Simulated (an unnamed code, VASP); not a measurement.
# CdO (Monteponite): VASP beside the unnamed code

Aim: how closely do two programs agree when they are given the same cell, functional and k mesh?

Calculated with the unnamed code; plane waves, with VASP 6.6.1 beside it; band structure at HSE06, spin-orbit coupling.

## (1) The starting structure

The structure is cubic, space group Fm-3m (No. 225). The conventional cell has a = 4.695 Å, b = 4.695 Å, c = 4.695 Å, α = 90.00°, β = 90.00°, γ = 90.00°. Cd has 6 O at 2.35 Å nearest. Nearest to O lie 6 Cd at 2.35 Å. Farther neighbours and most contacts between anions are not listed.

## (2) the unnamed code: band structure, HSE06, spin-orbit coupling

The unnamed code runs on its fully relativistic PAW (standard-fr) files.

Levels along a path test the potential and the projectors away from the mesh points.

File input.yaml:

```yaml
crystal:
  lattice:
    - [0.0, 2.34765, 2.34765]
    - [2.34765, 0.0, 2.34765]
    - [2.34765, 2.34765, 0.0]
  atoms:
    - { symbol: Cd, position: [0.0, 0.0, 0.0] }
    - { symbol: O, position: [0.5, 0.5, 0.5] }
hamiltonian:
  xc: { exchange: pbe, correlation: pbe, exx: { coeff: 0.25, omega: 0.2 } }
  pseudopotentials: { kind: paw_fr }
magnetization:
  noncollinear: true
  spin_orbit: true
kpoints:
  mp_grid: { grid: [5, 5, 5] }
  band_path:
    path:
      - [0.0, 0.0, 0.0]
      - [0.5, 0.0, 0.5]
      - [0.5, 0.22222, 0.72222]
      - [0.40278, 0.34722, 0.75]
      - [0.125, 0.125, 0.25]
      - [0.27778, 0.27778, 0.27778]
      - [0.5, 0.5, 0.5]
      - [0.55556, 0.38889, 0.55556]
      - [0.58333, 0.25, 0.66667]
      - [0.5, 0.30556, 0.69444]
      - [0.48611, 0.48611, 0.52778]
      - [0.625, 0.25, 0.625]
      - [0.5, 0.0, 0.5]
    npoints: 1
scf:
  occupations: { method: gaussian, width: 0.03 }
  n_extra_bands: 14
output:
  forces: true
  stress: true
  eigenvalues: true
```

Run with:

```sh
$ dft run input.yaml --threads 4 --pin off --max-ram 9216MiB --backend cpu --events-out ev --progress --plain --runs-dir out
```

Numbers of over 12 decimals in the logs are rounded to 6 here.

The log of the run:

```text
Warning: output.stress: scf.convergence.dr2_threshold = 1e-7 eV (the SCF's general default) is looser than the 2e-10 eV advised for a printed stress (1e-10 eV for each atom of the cell: 2). What an SCF threshold leaves in a stress goes as its square root, and in the free energy as the threshold itself, and one threshold admits the most on a small cell: [figures from the program's tests cut] Set scf.convergence.dr2_threshold to 2e-10 eV or tighter. The threshold is an SCF's pass mark: one that does not reach it within its budget of iterations ends unconverged, or closes short of it on a stop that the run arms, and scf.convergence.dr2_threshold's page says what that costs each kind of run
Warning: output.stress: scf.exx.energy_threshold = 1e-6 eV is looser than the 2e-8 eV advised for a stress under a hybrid functional (1e-8 eV for each atom of the cell: 2). Every SCF of the exchange loop can meet its threshold on dr2 while the loop round them stops early: no threshold on dr2 bounds what that leaves in the stress. Set scf.exx.energy_threshold to 2e-8 eV or tighter. The threshold is the loop's pass mark: a loop that does not reach it within its budget of cycles ends unconverged, and scf.exx.energy_threshold's page has the law
scf.n_extra_bands = 14 over 26 filled bands (N_el = 26.0): the run solves 40 bands
Engine: dft, x86_64-unknown-linux-gnu
Pseudopotentials: kind: paw_fr
Pseudopotential: Cd, paw_fr, valence charge 20, recommended cutoff 420 eV (normal), Cd.paw#standard-fr
Pseudopotential: O, paw_fr, valence charge 6, recommended cutoff 420 eV (normal), O.paw#standard-fr
Functional definition: unnamed
  parameter a_1 = 0.25
  parameter omega_1 = 0.2/angstrom
  exchange = pbe_x + (-a_1)*pbe_x_sr(omega_1) + a_1*exact_x_sr(omega_1)
  correlation = pbe_c
non-collinear run that drives no moment, with spin-orbit: no starting moment large enough to seed its density (crystal.atoms[].spin), no starting occupations that ask for one, no magnetisation constraint and no magnetic field, so the semilocal B_xc is pinned to zero
Crystal: 2 atoms, lattice volume = 25.878 Å³
Basis set: ecut = 420 eV, 531 PW (Γ), exchange–correlation on 48×48×48 points (8 copies of the dense FFT grid, shifted against one another)
Bands: 40, of which v1, the nominal top of the filled ones, is band 26 counted from 1 (25 counted from 0)
Symmetry: 48 space group operations + 48 with time reversal
Magnetic group: BNS 225.117 (UNI 1619), of the structure as read, at distance tolerance 3.0e-5 Å
k-points: 10 of 125
Projection manifold: j_resolved (fully-relativistic pseudo-atomic orbitals)
Non-local potential: Cd, projectors of the file, l = 0: 3, l = 1: 4, l = 2: 4, l = 3: 2
Non-local potential: O, projectors of the file, l = 0: 2, l = 1: 4, l = 2: 2
PAW form: soft (Blöchl's): semilocal exchange-correlation on the pseudo side does not see the compensation charge
PAW frozen core: Cd, regenerated for the run's functional, and the local potential with it (the file was generated under x = pbe(κ = 0.804, μ = 0.219515), c = pbe(β = 0.066725))
PAW frozen core: O, regenerated for the run's functional, and the local potential with it (the file was generated under x = pbe(κ = 0.804, μ = 0.219515), c = pbe(β = 0.066725))
PAW one-centre angular grid: Cd, 590 points (default); XC on 96 Gauss nodes
PAW one-centre angular grid: O, 110 points (default); XC on 64 Gauss nodes
Initial density: superposition of atomic densities (chi_scale 0.1, normalization cell, long waves kept (reshape's long-wave potential 0.00 eV rms))
Initial wavefunctions: pseudopotential atomic-orbital guess
Functional: x = pbe(κ = 0.804, μ = 0.219515), c = pbe(β = 0.066725), warm-up for x = pbe(κ = 0.804, μ = 0.219515) + 0.25 (exact − pbe) at short range (hse, ω = 0.2 Å⁻¹), c = pbe(β = 0.066725)
SCF iter   1: F=—  HF=-8824.514646 eV  |F-HF|=—  |Δ(HF+E_count)|=         —  Δρ=9.06e-2  dr2=1.55e0  dr2_m=0.00e0 (ungated)  ethr=1.00e-1  |M|=0.00e0 ∫|m|=0.00e0 μB  |m|>n=0.0e0 m-floor=0.0e0 τ_xc=0.0e0  β_m=0.30  ⟨swp⟩=6.2  Hψ=1354  notcnv=0
preconditioner: auto → none  [insulator: Δε(μ)=1.995 eV  Ē_g=20.649 eV  σ=0.030 eV  W_gap=0.95  n_scr=14 (ndim 8)  ℏωp=31.0 eV  f_vac=0.000  D(μ)=1.60/eV (n_scr^D=14)]
SCF iter   2: F=—  HF=-8824.101427 eV  |F-HF|=—  |Δ(HF+E_count)|=   4.13e-1  Δρ=3.16e-2  dr2=1.64e-1  dr2_m=0.00e0 (ungated)  ethr=5.97e-3  |M|=0.00e0 ∫|m|=0.00e0 μB  |m|>n=0.0e0 m-floor=0.0e0 τ_xc=0.0e0  β_m=0.33  ⟨swp⟩=3.2  Hψ=940  notcnv=0  defer=2
SCF iter   3: F=—  HF=-8824.086459 eV  |F-HF|=—  |Δ(HF+E_count)|=   1.50e-2  Δρ=1.88e-2  dr2=3.49e-2  dr2_m=0.00e0 (ungated)  ethr=6.32e-4  |M|=0.00e0 ∫|m|=0.00e0 μB  |m|>n=0.0e0 m-floor=0.0e0 τ_xc=0.0e0  β_m=0.42  ⟨swp⟩=2.8  Hψ=836  notcnv=0  defer=2
SCF iter   4: F=—  HF=-8824.093192 eV  |F-HF|=—  |Δ(HF+E_count)|=   6.73e-3  Δρ=6.93e-3  dr2=4.59e-3  dr2_m=0.00e0 (ungated)  ethr=1.34e-4  |M|=0.00e0 ∫|m|=0.00e0 μB  |m|>n=0.0e0 m-floor=0.0e0 τ_xc=0.0e0  β_m=0.54  ⟨swp⟩=2.9  Hψ=830  notcnv=0  defer=2
iter 5 solved again at ethr=1.25e-7 eV; its pass at ethr=1.76e-5 eV (dr2=3.24e-5 eV) is discarded
[...]
preconditioner: auto → none  [insulator: Δε(μ)=0.946 eV  Ē_g=22.672 eV  σ=0.030 eV  W_gap=1.00  n_scr=14 (ndim 8)  ℏωp=31.0 eV  f_vac=0.000  D(μ)=0.00/eV (n_scr^D=0)]
SCF iter   2: F=—  HF=-8823.991541 eV  |F-HF|=—  |Δ(HF+E_count)|=   6.36e-3  Δρ=8.66e-3  dr2=1.32e-2  dr2_m=0.00e0 (ungated)  ethr=1.22e-4  |M|=0.00e0 ∫|m|=0.00e0 μB  |m|>n=0.0e0 m-floor=0.0e0 τ_xc=0.0e0  β_m=0.44  ⟨swp⟩=2.9  Hψ=846  notcnv=0  defer=2
SCF iter   3: F=—  HF=-8823.988929 eV  |F-HF|=—  |Δ(HF+E_count)|=   2.61e-3  Δρ=4.68e-3  dr2=2.60e-3  dr2_m=0.00e0 (ungated)  ethr=5.07e-5  |M|=0.00e0 ∫|m|=0.00e0 μB  |m|>n=0.0e0 m-floor=0.0e0 τ_xc=0.0e0  β_m=0.53  ⟨swp⟩=3.1  Hψ=898  notcnv=0
SCF iter   4: F=—  HF=-8823.988356 eV  |F-HF|=—  |Δ(HF+E_count)|=   5.73e-4  Δρ=1.75e-3  dr2=8.88e-4  dr2_m=0.00e0 (ungated)  ethr=9.54e-6  |M|=0.00e0 ∫|m|=0.00e0 μB  |m|>n=0.0e0 m-floor=0.0e0 τ_xc=0.0e0  β_m=0.49  ⟨swp⟩=3.0  Hψ=838  notcnv=0
SCF iter   5: F=—  HF=-8823.988150 eV  |F-HF|=—  |Δ(HF+E_count)|=   2.06e-4  Δρ=9.88e-4  dr2=2.63e-4  dr2_m=0.00e0 (ungated)  ethr=3.35e-6  |M|=0.00e0 ∫|m|=0.00e0 μB  |m|>n=0.0e0 m-floor=0.0e0 τ_xc=0.0e0  β_m=0.53  ⟨swp⟩=2.0  Hψ=660  notcnv=0
SCF iter   6: F=-8823.988070 eV  HF=-8823.988080 eV  |F-HF|=9.92e-6  |Δ(HF+E_count)|=   7.01e-5  Δρ=2.46e-4  dr2=1.45e-5  dr2_m=0.00e0 (ungated)  ethr=1.01e-6  |M|=0.00e0 ∫|m|=0.00e0 μB  |m|>n=0.0e0 m-floor=0.0e0 τ_xc=0.0e0  ⟨swp⟩=2.7  Hψ=696  notcnv=0
SCF 2 stopped early in 6 iterations: F = -8823.988070 eV  dr2 = 1.45e-5
  greatest PAW one-centre occupation: 1.000 electrons in one spin orbital (limit 2), on the Cd atom at site 0 (counted from 0), in its partial waves of l = 1
hybrid outer 1: dexx = +1.468e-2 eV, tail = 6.31e-5 eV
Projection manifold: j_resolved (fully-relativistic pseudo-atomic orbitals)
Exchange kernel: α = 0.2500, screened, ω = 0.2000 Å⁻¹, Wigner–Seitz truncation, v(0) = 1109.0285 eV·Å³, q-mesh 5×5×5, nearest image of the exchange supercell L = 16.60 Å, pair-density grid 15×15×15, without the augmentation charges, whose exchange is taken in its separable form by FFT convolution over the k-point mesh (sized by the pseudopotential files, 20×20×20 at the most), smooth part of the exact exchange by density-matrix convolution
Frozen-core exchange: fock
SCF iter   1: F=—  HF=-8823.988026 eV  |F-HF|=—  |Δ(HF+E_count)|=         —  Δρ=1.04e-4  dr2=1.40e-6  dr2_m=0.00e0 (ungated)  ethr=1.21e-6  |M|=0.00e0 ∫|m|=0.00e0 μB  |m|>n=0.0e0 m-floor=0.0e0 τ_xc=0.0e0  β_m=0.30  ⟨swp⟩=4.0  Hψ=942  notcnv=0
preconditioner: auto → none  [insulator: Δε(μ)=1.061 eV  Ē_g=22.620 eV  σ=0.030 eV  W_gap=1.00  n_scr=14 (ndim 8)  ℏωp=31.0 eV  f_vac=0.006  D(μ)=0.00/eV (n_scr^D=0)]
SCF iter   2: F=—  HF=-8823.988027 eV  |F-HF|=—  |Δ(HF+E_count)|=   8.28e-7  Δρ=4.57e-5  dr2=2.23e-7  dr2_m=0.00e0 (ungated)  ethr=4.99e-9  |M|=0.00e0 ∫|m|=0.00e0 μB  |m|>n=0.0e0 m-floor=0.0e0 τ_xc=0.0e0  β_m=0.32  ⟨swp⟩=3.6  Hψ=870  notcnv=0
SCF iter   3: F=—  HF=-8823.988027 eV  |F-HF|=—  |Δ(HF+E_count)|=   5.12e-8  Δρ=3.07e-5  dr2=1.04e-7  dr2_m=0.00e0 (ungated)  ethr=7.48e-10  |M|=0.00e0 ∫|m|=0.00e0 μB  |m|>n=0.0e0 m-floor=0.0e0 τ_xc=0.0e0  β_m=0.53  ⟨swp⟩=2.8  Hψ=700  notcnv=0  defer=8
SCF iter   4: F=—  HF=-8823.988027 eV  |F-HF|=—  |Δ(HF+E_count)|=   8.44e-9  Δρ=1.98e-5  dr2=6.71e-8  dr2_m=0.00e0 (ungated)  ethr=3.98e-10  |M|=0.00e0 ∫|m|=0.00e0 μB  |m|>n=0.0e0 m-floor=0.0e0 τ_xc=0.0e0  β_m=0.65  ⟨swp⟩=3.4  Hψ=774  notcnv=0  defer=4
SCF iter   5: F=-8823.988027 eV  HF=-8823.988027 eV  |F-HF|=1.23e-9  |Δ(HF+E_count)|=   2.03e-8  Δρ=2.98e-6  dr2=1.61e-9  dr2_m=0.00e0 (ungated)  ethr=2.51e-10  |M|=0.00e0 ∫|m|=0.00e0 μB  |m|>n=0.0e0 m-floor=0.0e0 τ_xc=0.0e0  ⟨swp⟩=3.3  Hψ=746  notcnv=0  defer=4
SCF 3 converged in 5 iterations: F = -8823.988027 eV  dr2 = 1.61e-9
  Residual-converged pass: ⟨swp⟩=2.7  Hψ=674  notcnv=0  max |occ|·‖R‖ = 2.1e-6 eV (tolerance 2.4e-6 eV)  dr2=1.56e-9  dr2_m=0.00e0 (ungated)  dr2_onsite=2.62e-10  max |Δocc| = 5.1e-144
hybrid outer 2: dexx = +1.039e-6 eV, tail = 2.43e-8 eV, Δε = 5.29e-3 eV (about 1.37e-4 eV left of the loop's levels)
NSCF: frozen V_eff on 13 k-points
hybrid SCF converged: 2 outer / 11 inner (+9 warm-up), last move |dexx| = 1.04e-6 eV, tail = 2.43e-8 eV
Magnetization: |M| = 0.0000 μB,  M = (+0.0000, +0.0000, +0.0000) μB
Absolute magnetization: 0.0000 μB (∫|m|)
  site 0: m = (+0.0000, +0.0000, +0.0000) μB, |m| = 0.0000 μB  (R = 0.97 Å)
  site 1: m = (+0.0000, +0.0000, +0.0000) μB, |m| = 0.0000 μB  (R = 0.97 Å)
Free energy (F): -8823.988027 eV
Frozen-core exchange: fock
Harris-Foulkes:  -8823.988027 eV  (|F-HF|=1.23e-9)
Internal energy: -8823.988027 eV  (E = F + TS)
E sigma→0 (E₀):  -8823.988027 eV
Fermi energy:    12.116179 eV
--- Per-component energies (eV) ---
  E_band       = -420.520030
  E_kinetic    = 682.107879
  E_local      = -3033.689979  (includes V_loc(G=0)·N_el)
  E_nonlocal   = 81.764391
  E_hartree    = 1409.063244
  E_xc         = -199.741404
  E_vxc        = -249.840182  (∫ρ·V_xc dr)
  E_exx        = -108.092861  (= α·E_x^exact, valence–valence)
  E_paw        = -4188.452708  (= ΣΔE_a)
  E_vpaw       = -502.806210  (= ΣTr[D̂ρ^β])
  E_aug_tail   = 0.002373  (compensation charges beyond the density's cutoff)
  E_ewald      = -3466.329466
  E_core_change = -0.619494  (= ΣΔE_core)
  E_smearing   = -0.000000  (= −TS)
  E_closure    = -0.000002  (closes the sum)
  Σ components = -8823.988027   (vs F -8823.988027, Δ=0.00e0)
--- Forces (eV/Å), atoms counted from 1 ---
  atom   1  Cd     0.00000000     0.00000000     0.00000000
  atom   2  O      0.00000000    -0.00000000    -0.00000000
  max |Σ_I F_I| component: 1.67e-25 eV/Å
--- Stress (GPa, compression-positive) ---
        0.910918      -0.000000      -0.000000
       -0.000000       0.910918      -0.000000
        0.000000      -0.000000       0.910918
  P = ⅓ Tr σ = 0.9109 GPa (9.109 kbar)
--- Band table (eV; the first three rows and the last of 10) ---
  k-point 0: bands = [... 22 lower, 10.3316, 10.3316, 10.3316, 10.3316, 12.6452, 12.6452, 27.8000, 27.8000, ... 10 higher]
  k-point 1: bands = [... 22 lower, 10.7959, 10.7959, 10.8195, 10.8195, 15.0412, 15.0412, 24.7029, 24.7029, ... 10 higher]
  k-point 2: bands = [... 22 lower, 11.5691, 11.5691, 11.5854, 11.5854, 17.3038, 17.3038, 21.4964, 21.4964, ... 10 higher]
  k-point 9: bands = [... 22 lower, 8.9670, 8.9670, 10.3326, 10.3326, 19.4008, 19.4008, 21.6255, 21.6255, ... 10 higher]
```

Elapsed: 77 s, on 4 threads of Intel Xeon Platinum 8488C (Sapphire Rapids), shared host; peak memory 0.9 GiB.

The column dr2 measures how far the density is from self-consistency, as an energy; F and HF (Harris–Foulkes) agree once it is small.

(Continued in part 2 of 2.)

[Lines on the potential files, build, host, timing and source positions are cut from VASP's logs without a mark.]

[Logs are printed without paths, hosts, clocks, repeated set-up lines and the standing remarks that a program may print on its own settings, such as how far it seeks lower states.]

[Hosts, paths, dates, database ids (printed as entryN), source tags and the programs' standing remarks are cut or masked in the printed files.]
